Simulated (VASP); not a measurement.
# Ba2Bi3 (Immm) in VASP: single point with r2SCAN

Aim: the single point of Ba2Bi3 with r2SCAN.

Program: VASP 6.6.1. These are calculated values, not measurements. Logs are shortened: lines on timing, memory, paths and dates and some standing lists are left out, and cuts for length are marked.

## Step 1: The cell of the first run

It takes space group Immm (No. 71, orthorhombic). The conventional cell has a = 4.875 Å, b = 8.082 Å, c = 10.098 Å, α = 90.00°, β = 90.00°, γ = 90.00°. Within 4.9 Å of Bi (site symmetry mmm) lie 6 Bi at 3.42 to 4.87 Å and 8 Ba at 3.70 to 4.63 Å. Bi (site symmetry m2m) has 3 Bi at 3.28 to 3.42 Å and 6 Ba at 3.67 to 3.71 Å within 4.3 Å. Ba (site symmetry mm2) has 10 Bi at 3.67 to 4.63 Å and 7 Ba at 4.53 to 4.87 Å within 4.9 Å.

## Step 2: Single point, r2SCAN

File POSCAR:

```
Ba2Bi3
1.0
   -2.4373080000      4.0409360000      5.0490200000
    4.8746160000      0.0000000000      0.0000000000
    2.4373080000      4.0409360000     -5.0490200000
Bi Ba
3 2
Direct
    0.0000000000      0.0000000000      0.0000000000
    0.7032000000      0.5000000000      0.7032000000
    0.2968000000      0.5000000000      0.2968000000
    0.7245000000      0.2245000000      0.2755000000
    0.2755000000      0.7755000000      0.7245000000
```

File INCAR.step1:

```
SYSTEM = Ba2Bi3
PREC     = Accurate       ! precision mode
ENCUT    = 520            ! plane-wave cutoff, eV
ISMEAR   = -1             ! smearing method
SIGMA    = 0.0285         ! smearing width, eV
LREAL    = .False.        ! projectors in reciprocal space
LASPH    = .True.         ! aspherical terms in the spheres
NELM     = 100            ! most SCF steps
NBANDS   = 40             ! bands
GGA      = PE             ! functional
ALGO     = Normal         ! electronic algorithm
EDIFF    = 1E-4           ! SCF threshold, eV
LWAVE    = .True.         ! write WAVECAR
LCHARG   = .False.        ! write CHGCAR
```

File INCAR.step2:

```
SYSTEM = Ba2Bi3
PREC     = Accurate       ! precision mode
ENCUT    = 520            ! plane-wave cutoff, eV
EDIFF    = 1E-6           ! SCF threshold, eV
ISMEAR   = -1             ! smearing method
SIGMA    = 0.0285         ! smearing width, eV
LREAL    = .False.        ! projectors in reciprocal space
LASPH    = .True.         ! aspherical terms in the spheres
NELM     = 100            ! most SCF steps
ALGO     = Normal         ! electronic algorithm
ISIF     = 2              ! what is computed and relaxed
LWAVE    = .False.        ! write WAVECAR
LCHARG   = .False.        ! write CHGCAR
METAGGA  = R2SCAN         ! meta-GGA
LMIXTAU  = .True.       
NBANDS   = 40             ! bands
ISTART   = 1
```

File KPOINTS:

```
regular mesh
0
Gamma
  4 4 4
  0 0 0
```

Potentials or basis: VASP PAW PBE potentials, release 64 (Bi_d, Ba_sv).

Command:

```bash
> cat potpaw_PBE.64/Bi_d/POTCAR potpaw_PBE.64/Ba_sv/POTCAR > POTCAR
> cp INCAR.step1 INCAR
> mpirun -np 1 vasp_std > vasp.out
> cp INCAR.step2 INCAR
> mpirun -np 1 vasp_std > vasp.out
```

OUTCAR:

```text
SYSTEM = Ba2Bi3
   PREC = Accurate
   ENCUT = 520
   EDIFF = 1E-6
   ISMEAR = -1
   LREAL = .False.
   LASPH = .True.
   NELM = 100
   ISIF = 2
   METAGGA = R2SCAN
   ISTART = 1

 ion  position               nearest neighbor table
   1  0.000  0.000  0.000-   2 3.42   3 3.42   2 3.42   3 3.42   5 3.70   5 3.70   4 3.70   4 3.70

   2  0.703  0.500  0.703-   3 3.28   1 3.42   1 3.42   4 3.67   5 3.67   4 3.71   5 3.71   4 3.71
                             5 3.71
   3  0.297  0.500  0.297-   2 3.28   1 3.42   1 3.42   5 3.67   4 3.67   4 3.71   4 3.71   5 3.71
                             5 3.71
   4  0.724  0.224  0.276-   3 3.67   2 3.67   1 3.70   1 3.70   3 3.71   2 3.71   2 3.71   3 3.71
                             5 4.53   5 4.75   5 4.75   5 4.75   5 4.75
   5  0.276  0.776  0.724-   3 3.67   2 3.67   1 3.70   1 3.70   2 3.71   3 3.71   2 3.71   3 3.71
                             4 4.53   4 4.75   4 4.75   4 4.75   4 4.75

  LATTYP: Found a body centered orthorhombic cell.
 ALAT       =     4.8746160000
 B/A-ratio  =     1.6579504929
 C/A-ratio  =     2.0715559954

  Lattice vectors:

 A1 = (  -2.4373080000,   4.0409360000,   5.0490200000)
 A2 = (   2.4373080000,  -4.0409360000,   5.0490200000)
 A3 = (   2.4373080000,   4.0409360000,  -5.0490200000)

Analysis of symmetry for initial positions (statically):
=====================================================================
 Subroutine PRICEL returns:
 Original cell was already a primitive cell.

 Routine SETGRP: Setting up the symmetry group for a
 body centered orthorhombic supercell.

 Subroutine GETGRP returns: Found  8 space group operations
 (whereof  8 operations were pure point group operations)
 out of a pool of  8 trial point group operations.

The static configuration has the point symmetry D_2h.

Analysis of symmetry for dynamics (positions and initial velocities):
=====================================================================
 Subroutine PRICEL returns:
 Original cell was already a primitive cell.

 Routine SETGRP: Setting up the symmetry group for a
 body centered orthorhombic supercell.

 Subroutine GETGRP returns: Found  8 space group operations
 (whereof  8 operations were pure point group operations)
 out of a pool of  8 trial point group operations.

The dynamic configuration has the point symmetry D_2h.

 Subroutine INISYM returns: Found  8 space group operations
 (whereof  8 operations are pure point group operations),
 and found     1 'primitive' translations

[... 92 lines left out ...]
   NELM   =    100;   NELMIN=  2; NELMDL=  0     # of ELM steps
   EDIFF  = 0.1E-05   stopping-criterion for ELM
   LREAL  =      F    real-space projection
   EDIFFG = 0.1E-04   stopping-criterion for IOM
   NSW    =      0    number of steps for IOM
   IBRION =     -1    ionic relax: 0-MD 1-quasi-New 2-CG
   NFREE  =      0    steps in history (QN), initial steepest desc. (CG)
   ISIF   =      2    stress and relaxation
   ISYM   =      2    0-nonsym 1-usesym 2-fastsym
   POTIM  = 0.5000    time-step for ionic-motion
   TEBEG  =    0.0;   TEEND  =   0.0 temperature during run
   PSTRESS=    0.0 pullay stress
   NELECT =      65.0000    total number of electrons
   NUPDOWN=      -1.0000    fix difference up-down
   EMIN   =  10.00;   EMAX   =-10.00  energy-range for DOS
   EFERMI =   0.00;   METHOD = LEGACY
   ISMEAR =    -1;   SIGMA  =   0.03  broadening in eV -4-tet -1-fermi 0-gaus
   EFERMI_NEDOS =   21; number of points for ismear=-14 and -15
   IALGO  =     38    algorithm
   IMIX   =      4    mixing-type and parameters
     AMIX     =   0.40;   BMIX     =  1.00
     AMIX_MAG =   1.60;   BMIX_MAG =  1.00
  volume/ion in A,a.u.               =      39.78       268.46
  Fermi-wavevector in a.u.,A,eV,Ry     =   1.127611  2.130877 17.299910  1.271507
  Thomas-Fermi vector in A             =   2.264298
   LORBIT       =      0    0 simple, 1 ext, 2 COOP (PROOUT), +10 PAW based schemes
   METAGGA = R2SCAN    functional components
   LHFCALC =     F    Hartree Fock is set to
   AEXX    =    0.0000 exact exchange contribution
   IVDW    =     0    specifies the selected vdW correction
   LEPSILON=     F    determine dielectric tensor
   LRPA    =     F    only Hartree local field effects (RPA)
 non-spin polarized calculation
  energy-cutoff  :      520.00
  volume of cell :      198.91
 maximum number of plane-waves:      5372
 NGX is ok and might be reduce to    54
   NGX = 25   NGY = 19   NGZ = 25

 number of electron      64.9999991 magnetization

 Free energy of the ion-electron system (eV)
  ---------------------------------------------------
  ext. energy  EPLUGINS =         0.00000000
  ---------------------------------------------------
  free energy    TOTEN  =      -232.94113795 eV

  energy without entropy =     -232.93387118  energy(sigma->0) =     -232.93750457

 E-fermi :   4.2948     XC(G=0):  -9.5203

 val. band max:        4.2865779443   @ k =   0.2500   0.0000   0.2500
 cond. band min:       4.3525946308   @ k =   0.5000   0.0000   0.2500
 fundamental gap:      0.0660166865
 Fermi energy:         4.2947772217

 k-point     1 :       0.0000    0.0000    0.0000
  band No.  band energies     occupation
      1     -24.7601      2.00000
      2     -24.7396      2.00000
      3     -18.7737      2.00000
      4     -18.7552      2.00000
      5     -18.6125      2.00000
      6     -18.6119      2.00000
[... 763 lines left out ...]
     39       7.5872      0.00000
     40       7.6404      0.00000

------------------------ aborting loop because EDIFF is reached ----------------------------------------

  FORCE on cell =-STRESS in cart. coord.  units (eV):
  Direction    XX          YY          ZZ          XY          YZ          ZX
  --------------------------------------------------------------------------------------
  -------------------------------------------------------------------------------------
  Total       -0.4004728     -1.1166060      0.9873064      0.0000000      0.0000000      0.0000000
  in kB       -3.2257010     -8.9939622      7.9524889      0.0000000      0.0000000      0.0000000
  external PRESSURE =      -1.4223914 kB  Pullay stress =       0.0000000 kB

 VOLUME and BASIS-vectors are now :
 -----------------------------------------------------------------------------
  energy-cutoff  :      520.00
  volume of cell :      198.91
      direct lattice vectors                 reciprocal lattice vectors
    -2.437308000  4.040936000  5.049020000     0.000000000  0.123733709  0.099029119
     4.874616000  0.000000000  0.000000000     0.205144364  0.000000000  0.099029119
     2.437308000  4.040936000 -5.049020000     0.000000000  0.123733709 -0.099029119

 POSITION                                       TOTAL-FORCE (eV/Angst)
 -----------------------------------------------------------------------------------
      0.00000      0.00000      0.00000         0.000000      0.000000     -0.000000
      2.43731      5.68317      0.00000        -0.000000      0.042715     -0.000000
      2.43731      2.39870      0.00000        -0.000000     -0.042715     -0.000000
     -0.00000      4.04094      2.26701         0.000000      0.000000     -0.018400
      4.87462      4.04094     -2.26701        -0.000000      0.000000      0.018400
 -----------------------------------------------------------------------------------
    total drift:                               -0.000000     -0.000000      0.000000

  FREE ENERGIE OF THE ION-ELECTRON SYSTEM (eV)
  ---------------------------------------------------
  free  energy   TOTEN  =      -232.9411379488 eV

  energy  without entropy=     -232.9338711824  energy(sigma->0) =     -232.93750457
```

It took 15 min on 1 thread of AMD EPYC 7R13, shared host; peak memory 0.39 GiB.

Results:

```yaml
Free_energy: -232.9411 eV
Pressure: -0.1 GPa
Largest_force: 0.043 eV/Å
Band_gap_on_the_k_mesh: zero (an odd number of electrons rules out a gap without spin polarisation)
```

Forces on the atoms (eV/Å):
```
Bi   0.000  0.000  0.000
Bi   0.000  0.043  0.000
Bi   0.000 -0.043  0.000
Ba   0.000  0.000 -0.018
Ba   0.000  0.000  0.018
```

Levels at points of the mesh, in eV from the Fermi level:
| k point | band 28 | band 29 | band 30 | band 31 | band 32 | band 33 | band 34 | band 35 | band 36 | band 37 |
| --- | --- | --- | --- | --- | --- | --- | --- | --- | --- | --- |
| (0.00, 0.00, 0.00) | -1.85 | -1.57 | -1.43 | -0.88 | -0.81 | -0.48 | 0.71 | 1.44 | 2.74 | 2.90 |
| (0.50, 0.00, 0.00) | -2.06 | -2.03 | -1.93 | -1.05 | -0.05 | 0.65 | 0.97 | 1.69 | 2.09 | 2.29 |
| (0.00, 0.50, 0.00) | -3.03 | -2.03 | -1.42 | -1.28 | -1.11 | 1.24 | 1.56 | 2.55 | 2.55 | 2.79 |
| (0.50, 0.50, 0.00) | -2.26 | -2.07 | -1.50 | -1.34 | -1.32 | -0.71 | 1.11 | 2.62 | 2.84 | 3.64 |
| (0.50, 0.00, 0.50) | -2.16 | -1.91 | -1.03 | -0.76 | 0.17 | 0.28 | 0.29 | 1.44 | 1.60 | 2.51 |

Caveat: the PAW data sets were made with another functional, which shifts forces and pressure a little; spin-orbit coupling is left out, which moves the levels of the heavy elements.

The gap in the log of VASP goes by the Fermi energy; the results here count the filled bands.